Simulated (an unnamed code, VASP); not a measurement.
**La4Ge3S12 (R3c): VASP beside the unnamed code**

Wanted: the spread between two codes on one cell, functional and k mesh. The structure shown is the end of the unnamed-code relaxation below.

Program: the unnamed code. Level of theory: plane waves, with VASP 6.6.1 beside it; PBEsol. Results are calculated unless marked as measured.

### 1. The starting structure

It takes space group R3c (No. 161, trigonal). Conventional cell: a = 19.307 Å, b = 19.307 Å, c = 8.007 Å, α = 90.00°, β = 90.00°, γ = 120.00°. Nearest to La lie 9 S at 2.84 to 3.66 Å and 1 Ge at 3.65 Å. Nearest to La lie 9 S at 2.87 to 3.36 Å. Ge has 4 S at 2.21 to 2.25 Å nearest. Nearest to S lie 1 Ge at 2.25 Å and 3 La at 2.87 to 2.90 Å. S has 2 Ge at 2.22 to 3.59 Å and 3 La at 2.84 to 3.66 Å nearest. S has 1 Ge at 2.22 Å and 3 La at 3.00 to 3.36 Å nearest. Farther neighbours and most contacts between anions are not listed.

### 2. The unnamed code: relaxation, PBEsol

The unnamed code runs on its default PAW (the set named soft_2) files.

This run makes the geometry at which the two programs are then compared.

Contents of input.yaml:

```yaml
crystal:
  lattice:
    - [9.7916975, 5.6532392, 2.7118335]
    - [-9.7916975, 5.6532392, 2.7118335]
    - [0.0, -11.3064783, 2.7118335]
  atoms:
    - { symbol: La, position: [0.02811151, 0.79401391, 0.56927553] }
    - { symbol: La, position: [0.29401391, 0.52811151, 0.06927553] }
    - { symbol: La, position: [0.52811151, 0.06927553, 0.29401391] }
    - { symbol: La, position: [0.06927553, 0.29401391, 0.52811151] }
    - { symbol: La, position: [0.00158615, 0.00158615, 0.00158615] }
    - { symbol: La, position: [0.79401391, 0.56927553, 0.02811151] }
    - { symbol: La, position: [0.56927553, 0.02811151, 0.79401391] }
    - { symbol: La, position: [0.50158615, 0.50158615, 0.50158615] }
    - { symbol: Ge, position: [0.03415268, 0.64689913, 0.85996616] }
    - { symbol: Ge, position: [0.14689913, 0.53415268, 0.35996616] }
    - { symbol: Ge, position: [0.85996616, 0.03415268, 0.64689913] }
    - { symbol: Ge, position: [0.53415268, 0.35996616, 0.14689913] }
    - { symbol: Ge, position: [0.64689913, 0.85996616, 0.03415268] }
    - { symbol: Ge, position: [0.35996616, 0.14689913, 0.53415268] }
    - { symbol: S, position: [0.12683262, 0.31480972, 0.31161177] }
    - { symbol: S, position: [0.31480972, 0.31161177, 0.12683262] }
    - { symbol: S, position: [0.92110029, 0.3785901, 0.65317208] }
    - { symbol: S, position: [0.31161177, 0.12683262, 0.31480972] }
    - { symbol: S, position: [0.20245201, 0.88607727, 0.91575825] }
    - { symbol: S, position: [0.81161177, 0.81480972, 0.62683262] }
    - { symbol: S, position: [0.8785901, 0.42110029, 0.15317208] }
    - { symbol: S, position: [0.1841323, 0.71734788, 0.11281064] }
    - { symbol: S, position: [0.42110029, 0.15317208, 0.8785901] }
    - { symbol: S, position: [0.6841323, 0.61281064, 0.21734788] }
    - { symbol: S, position: [0.91575825, 0.20245201, 0.88607727] }
    - { symbol: S, position: [0.71734788, 0.11281064, 0.1841323] }
    - { symbol: S, position: [0.81480972, 0.62683262, 0.81161177] }
    - { symbol: S, position: [0.70245201, 0.41575825, 0.38607727] }
    - { symbol: S, position: [0.38607727, 0.70245201, 0.41575825] }
    - { symbol: S, position: [0.88607727, 0.91575825, 0.20245201] }
    - { symbol: S, position: [0.11281064, 0.1841323, 0.71734788] }
    - { symbol: S, position: [0.62683262, 0.81161177, 0.81480972] }
    - { symbol: S, position: [0.41575825, 0.38607727, 0.70245201] }
    - { symbol: S, position: [0.21734788, 0.6841323, 0.61281064] }
    - { symbol: S, position: [0.3785901, 0.65317208, 0.92110029] }
    - { symbol: S, position: [0.15317208, 0.8785901, 0.42110029] }
    - { symbol: S, position: [0.61281064, 0.21734788, 0.6841323] }
    - { symbol: S, position: [0.65317208, 0.92110029, 0.3785901] }
basis:
  ecutwfc: 420
  xc_grid: 2
hamiltonian:
  xc: pbesol
kpoints:
  mp_grid: { grid: [4, 4, 4] }
scf:
  occupations: { method: fermi_dirac, width: 0.01 }
  max_iter: 150
output:
  forces: true
  stress: true
relax:
  f_tol: 0.01
  max_steps: 60
  cell: {}
checkpoint:
  write: "../pbesol.run"
  compress: false
  write_wavefunctions: false
  write_every: 100000
```

Launch:

```
dft run input.yaml --threads 4 --pin off --max-ram 6594MiB --backend cpu --events-out ev --progress --plain --runs-dir out
```

Numbers of over 12 decimals in the logs are rounded to 6 here.

Output:

```text
Engine: dft, x86_64-unknown-linux-gnu
Pseudopotentials: kind: paw
Pseudopotential: La, paw, valence charge 11, recommended cutoff 420 eV (normal), La.paw
Pseudopotential: Ge, paw, valence charge 14, recommended cutoff 420 eV (normal), Ge.paw
Pseudopotential: S, paw, valence charge 6, recommended cutoff 420 eV (normal), S.paw
Functional definition: PBEsol
  exchange = pbesol_x
  correlation = pbesol_c
Crystal: 38 atoms, lattice volume = 900.678 Å³
Basis set: ecut = 420 eV, 17625 PW (Γ), exchange–correlation on 160×160×160 points (8 copies of the dense FFT grid, shifted against one another)
Bands: 196, of which v1, the nominal top of the filled ones, is band 158 counted from 1 (157 counted from 0)
Symmetry: 6 space group operations
Space group: R3c (ITA 161), of the structure as read, at distance tolerance 9.7e-5 Å
k-points: 13 of 64 (time reversal used)
Non-local potential: La, projectors of the file, l = 0: 3, l = 1: 2, l = 2: 2, l = 3: 3
Non-local potential: Ge, projectors of the file, l = 0: 2, l = 1: 2, l = 2: 3, l = 3: 1
Non-local potential: S, projectors of the file, l = 0: 2, l = 1: 2, l = 2: 2
PAW form: soft (Blöchl's): semilocal exchange-correlation on the pseudo side does not see the compensation charge
PAW frozen core: La, regenerated for the run's functional, and the local potential with it (the file was generated under x = pbe(κ = 0.804, μ = 0.219515), c = pbe(β = 0.066725))
PAW frozen core: Ge, regenerated for the run's functional, and the local potential with it (the file was generated under x = pbe(κ = 0.804, μ = 0.219515), c = pbe(β = 0.066725))
PAW frozen core: S, regenerated for the run's functional, and the local potential with it (the file was generated under x = pbe(κ = 0.804, μ = 0.219515), c = pbe(β = 0.066725))
PAW one-centre angular grid: La, 590 points (default); XC on 64 Gauss nodes
PAW one-centre angular grid: Ge, 590 points (default); XC on 64 Gauss nodes
PAW one-centre angular grid: S, 110 points (default); XC on 64 Gauss nodes
Initial density: superposition of atomic densities (neutral atoms: chi_scale 0, normalization atom), corrected by the library's trained network
Initial wavefunctions: pseudopotential atomic-orbital guess
Functional: x = pbesol(κ = 0.804, μ = 0.123457), c = pbesol(β = 0.046)
SCF iter   1: F=—  HF=-96100.414131 eV  |F-HF|=—  |Δ(HF+E_count)|=         —  Δρ=5.31e-3  dr2=3.52e-1  ethr=1.77e-3  ⟨swp⟩=6.8  Hψ=10990  notcnv=0
preconditioner: auto → Resta (q_TF=auto, 2.291 Å⁻¹)  ε∞=5.0  [insulator: Δε(μ)=1.852 eV  Ē_g=9.622 eV  σ=0.010 eV  W_gap=1.00  n_scr=180 (ndim 8)  ℏωp=19.2 eV  f_vac=0.001  D(μ)=0.00/eV (n_scr^D=0)  ε∞_Penn≈5.0]
SCF iter   2: F=—  HF=-96100.335806 eV  |F-HF|=—  |Δ(HF+E_count)|=   7.83e-2  Δρ=2.21e-3  dr2=3.95e-2  ethr=1.11e-4  ⟨swp⟩=3.5  Hψ=3951  notcnv=0  defer=419
SCF iter   3: F=—  HF=-96100.337938 eV  |F-HF|=—  |Δ(HF+E_count)|=   2.13e-3  Δρ=7.30e-4  dr2=3.85e-3  ethr=1.25e-5  ⟨swp⟩=3.0  Hψ=4217  notcnv=0  defer=419
SCF iter   4: F=—  HF=-96100.339471 eV  |F-HF|=—  |Δ(HF+E_count)|=   1.53e-3  Δρ=1.32e-4  dr2=1.88e-4  ethr=1.22e-6  ⟨swp⟩=2.5  Hψ=4243  notcnv=0  defer=419
SCF iter   5: F=—  HF=-96100.339596 eV  |F-HF|=—  |Δ(HF+E_count)|=   1.25e-4  Δρ=3.34e-5  dr2=1.48e-5  ethr=5.95e-8  ⟨swp⟩=2.0  Hψ=3263  notcnv=0  defer=419
SCF iter   6: F=—  HF=-96100.339645 eV  |F-HF|=—  |Δ(HF+E_count)|=   4.84e-5  Δρ=1.38e-5  dr2=2.17e-6  ethr=4.68e-9  ⟨swp⟩=2.0  Hψ=4318  notcnv=0  defer=419
SCF iter   7: F=—  HF=-96100.339644 eV  |F-HF|=—  |Δ(HF+E_count)|=   5.50e-7  Δρ=4.88e-6  dr2=2.27e-7  ethr=6.85e-10  ⟨swp⟩=2.3  Hψ=4173  notcnv=0  defer=419
SCF iter   8: F=-96100.339644 eV  HF=-96100.339644 eV  |F-HF|=1.51e-8  |Δ(HF+E_count)|=   4.21e-8  Δρ=1.66e-6  dr2=3.81e-8  ethr=3.16e-11  ⟨swp⟩=4.1  Hψ=8667  notcnv=0
SCF 1 converged in 8 iterations: F = -96100.339644 eV  dr2 = 3.81e-8
  greatest PAW one-centre occupation: 0.998 electrons in one spin orbital (limit 2), on the Ge atom at site 11 (counted from 0), in its partial waves of l = 2
relax step   1: F+E_penalty+E_count = -96100.33964409 eV  Δ(F+E_penalty+E_count) = +0.000e0 eV  max|allowed force component| = 2.192e-1 eV/Å  Δτ_max = 0.0000 Å  P = -1.818 GPa  Ω = 900.678 Å³  (8 SCF iters, dr2 threshold 1.00e-7 eV, accepted)
[...]
relax step   8: F+E_penalty+E_count = -96100.66585257 eV  Δ(F+E_penalty+E_count) = -4.010e-4 eV  max|allowed force component| = 4.429e-3 eV/Å  Δτ_max = 0.0048 Å  P = +0.002 GPa  Ω = 861.634 Å³  energy of the carried Pulay correction = +2.266e-3 eV  (6 SCF iters, dr2 threshold 2.33e-8 eV, accepted)
[...]
relax step   9: F+E_penalty+E_count = -96100.66370438 eV  Δ(F+E_penalty+E_count) = +2.148e-3 eV  max|allowed force component| = 4.441e-3 eV/Å  Δτ_max = 0.0000 Å  P = +0.002 GPa  Ω = 861.634 Å³  stress off target by 1.00e-2 GPa  SCF on the basis re-selected at this cell (its energy is not comparable with the rows above)  (5 SCF iters)
basis re-selected at this cell: Δ(F+E_penalty+E_count) = +2.148e-3 eV, ΔP = +0.000 GPa vs the last step (what re-selecting the basis moved, of the pressure what is left beyond the Pulay correction that the steps carried, after the strain that the cell walked since its last selection, with what the two solves' SCF thresholds leave and, on support functions, any second-order correction that the steps lacked; it is no m [...]
SCF converged after 5 iterations
Free energy (F): -96100.663704 eV
Harris-Foulkes:  -96100.663704 eV  (|F-HF|=1.46e-11)
Internal energy: -96100.663704 eV  (E = F + TS)
E sigma→0 (E₀):  -96100.663704 eV
Fermi energy:    8.513318 eV
--- Per-component energies (eV) ---
  E_band       = -1270.813985
  E_kinetic    = 4767.428807
  E_local      = -22265.844735  (includes V_loc(G=0)·N_el)
  E_nonlocal   = 4008.170063
  E_hartree    = 9219.160785
  E_xc         = -3868.052761
  E_vxc        = -3669.443075  (∫ρ·V_xc dr)
  E_paw        = -68544.670090  (= ΣΔE_a)
  E_vpaw       = -2549.448412  (= ΣTr[D̂ρ^β])
  E_aug_tail   = 0.001780  (compensation charges beyond the density's cutoff)
  E_ewald      = -19425.208029
  E_core_change = 8.350476  (= ΣΔE_core)
  E_smearing   = -0.000000  (= −TS)
  E_closure    = -0.000000  (closes the sum)
  Σ components = -96100.663704   (vs F -96100.663704, Δ=0.00e0)
--- Forces (eV/Å), atoms counted from 1 ---
  atom   1  La    -0.00067526    -0.00444123     0.00319747
  atom   2  La     0.00067526    -0.00444123     0.00319747
  atom   3  La    -0.00418385     0.00163583     0.00319747
  atom   4  La     0.00350859     0.00280541     0.00319747
  atom   5  La     0.00000000    -0.00000000    -0.00129618
  atom   6  La    -0.00350859     0.00280541     0.00319747
  atom   7  La     0.00418385     0.00163583     0.00319747
  atom   8  La     0.00000000    -0.00000000    -0.00129618
  atom   9  Ge    -0.00045722     0.00066788    -0.00232029
  atom  10  Ge     0.00045722     0.00066788    -0.00232029
  atom  11  Ge    -0.00034979    -0.00072990    -0.00232029
  atom  12  Ge     0.00034979    -0.00072990    -0.00232029
  atom  13  Ge     0.00080701     0.00006203    -0.00232029
  atom  14  Ge    -0.00080701     0.00006203    -0.00232029
  atom  15  S      0.00142842    -0.00031591     0.00051861
  atom  16  S     -0.00098779    -0.00107910     0.00051861
  atom  17  S     -0.00239981    -0.00368982    -0.00211627
  atom  18  S     -0.00044063     0.00139500     0.00051861
  atom  19  S      0.00262552     0.00178985     0.00044448
  atom  20  S      0.00098779    -0.00107910     0.00051861
  atom  21  S      0.00239981    -0.00368982    -0.00211627
  atom  22  S      0.00060367    -0.00236528     0.00070756
  atom  23  S     -0.00439538    -0.00023339    -0.00211627
  atom  24  S     -0.00174655     0.00170543     0.00070756
[...]
atom  31  S      0.00174655     0.00170543     0.00070756
  atom  32  S      0.00044063     0.00139500     0.00051861
  atom  33  S     -0.00023730    -0.00316869     0.00044448
  atom  34  S     -0.00060367    -0.00236528     0.00070756
  atom  35  S     -0.00199557     0.00392321    -0.00211627
  atom  36  S      0.00199557     0.00392321    -0.00211627
  atom  37  S      0.00235022     0.00065984     0.00070756
  atom  38  S      0.00439538    -0.00023339    -0.00211627
  max |Σ_I F_I| component: 2.96e-6 eV/Å
--- Stress (GPa, compression-positive) ---
       -0.002192       0.000000       0.000000
        0.000000      -0.002192       0.000000
        0.000000       0.000000       0.010012
  P = ⅓ Tr σ = 0.0019 GPa (0.019 kbar)
--- Relaxed structure (8 steps of the walk, 6 accepted, 1 SCFs on fresh bases) ---
  F+E_penalty+E_count = -96100.66370438 eV   max|allowed force component| = 4.441e-3 eV/Å   (the final SCF, on the basis selected at the relaxed cell)
  cell:  # Å, volume = 861.6336 Å³
    - [9.653533, 5.573470, 2.669067]
    - [-9.653533, 5.573470, 2.669067]
    - [4.1617411962202955e-17, -11.146940, 2.669067]
  atoms:
    - { symbol: La, position: [0.026426, 0.792315, 0.567281] }
    - { symbol: La, position: [0.292315, 0.526426, 0.067281] }
    - { symbol: La, position: [0.526426, 0.067281, 0.292315] }
    - { symbol: La, position: [0.067281, 0.292315, 0.526426] }
    - { symbol: La, position: [-0.00184403, -0.00184403, -0.00184403] }
    - { symbol: La, position: [0.792315, 0.567281, 0.026426] }
    - { symbol: La, position: [0.567281, 0.026426, 0.792315] }
    - { symbol: La, position: [0.498156, 0.498156, 0.498156] }
    - { symbol: Ge, position: [0.035922, 0.647977, 0.861653] }
    - { symbol: Ge, position: [0.147977, 0.535922, 0.361653] }
    - { symbol: Ge, position: [0.861653, 0.035922, 0.647977] }
    - { symbol: Ge, position: [0.535922, 0.361653, 0.147977] }
    - { symbol: Ge, position: [0.647977, 0.861653, 0.035922] }
    - { symbol: Ge, position: [0.361653, 0.147977, 0.535922] }
    - { symbol: S, position: [0.122109, 0.309527, 0.307058] }
    - { symbol: S, position: [0.309527, 0.307058, 0.122109] }
    - { symbol: S, position: [0.921614, 0.373496, 0.655843] }
    - { symbol: S, position: [0.307058, 0.122109, 0.309527] }
    - { symbol: S, position: [0.205817, 0.892530, 0.918470] }
    - { symbol: S, position: [0.807058, 0.809527, 0.622109] }
    - { symbol: S, position: [0.873496, 0.421614, 0.155843] }
    - { symbol: S, position: [0.184760, 0.718806, 0.118940] }
    - { symbol: S, position: [0.421614, 0.155843, 0.873496] }
    - { symbol: S, position: [0.684760, 0.618940, 0.218806] }
    - { symbol: S, position: [0.918470, 0.205817, 0.892530] }
    - { symbol: S, position: [0.718806, 0.118940, 0.184760] }
    - { symbol: S, position: [0.809527, 0.622109, 0.807058] }
    - { symbol: S, position: [0.705817, 0.418470, 0.392530] }
    - { symbol: S, position: [0.392530, 0.705817, 0.418470] }
    - { symbol: S, position: [0.892530, 0.918470, 0.205817] }
    - { symbol: S, position: [0.118940, 0.184760, 0.718806] }
    - { symbol: S, position: [0.622109, 0.807058, 0.809527] }
    - { symbol: S, position: [0.418470, 0.392530, 0.705817] }
    - { symbol: S, position: [0.218806, 0.684760, 0.618940] }
    - { symbol: S, position: [0.373496, 0.655843, 0.921614] }
    - { symbol: S, position: [0.155843, 0.873496, 0.421614] }
    - { symbol: S, position: [0.618940, 0.218806, 0.684760] }
    - { symbol: S, position: [0.655843, 0.921614, 0.373496] }
```

Wall time 7.7 min (4 threads of Intel Xeon Platinum 8488C (Sapphire Rapids), shared host); peak memory 4.3 GiB.

The column dr2 measures how far the density is from self-consistency, as an energy; F and HF (Harris–Foulkes) agree once it is small.

(Part 1 of 2 ends here.)

[Lines on the potential files, build, host, timing and source positions are cut from VASP's logs without a mark.]

[Logs are printed without paths, hosts, clocks, repeated set-up lines and the standing remarks that a program may print on its own settings, such as how far it seeks lower states.]

[Hosts, paths, dates, database ids (printed as entryN), source tags and the programs' standing remarks are cut or masked in the printed files.]

[VASP runs that did not converge can be left out without a line of their own.]
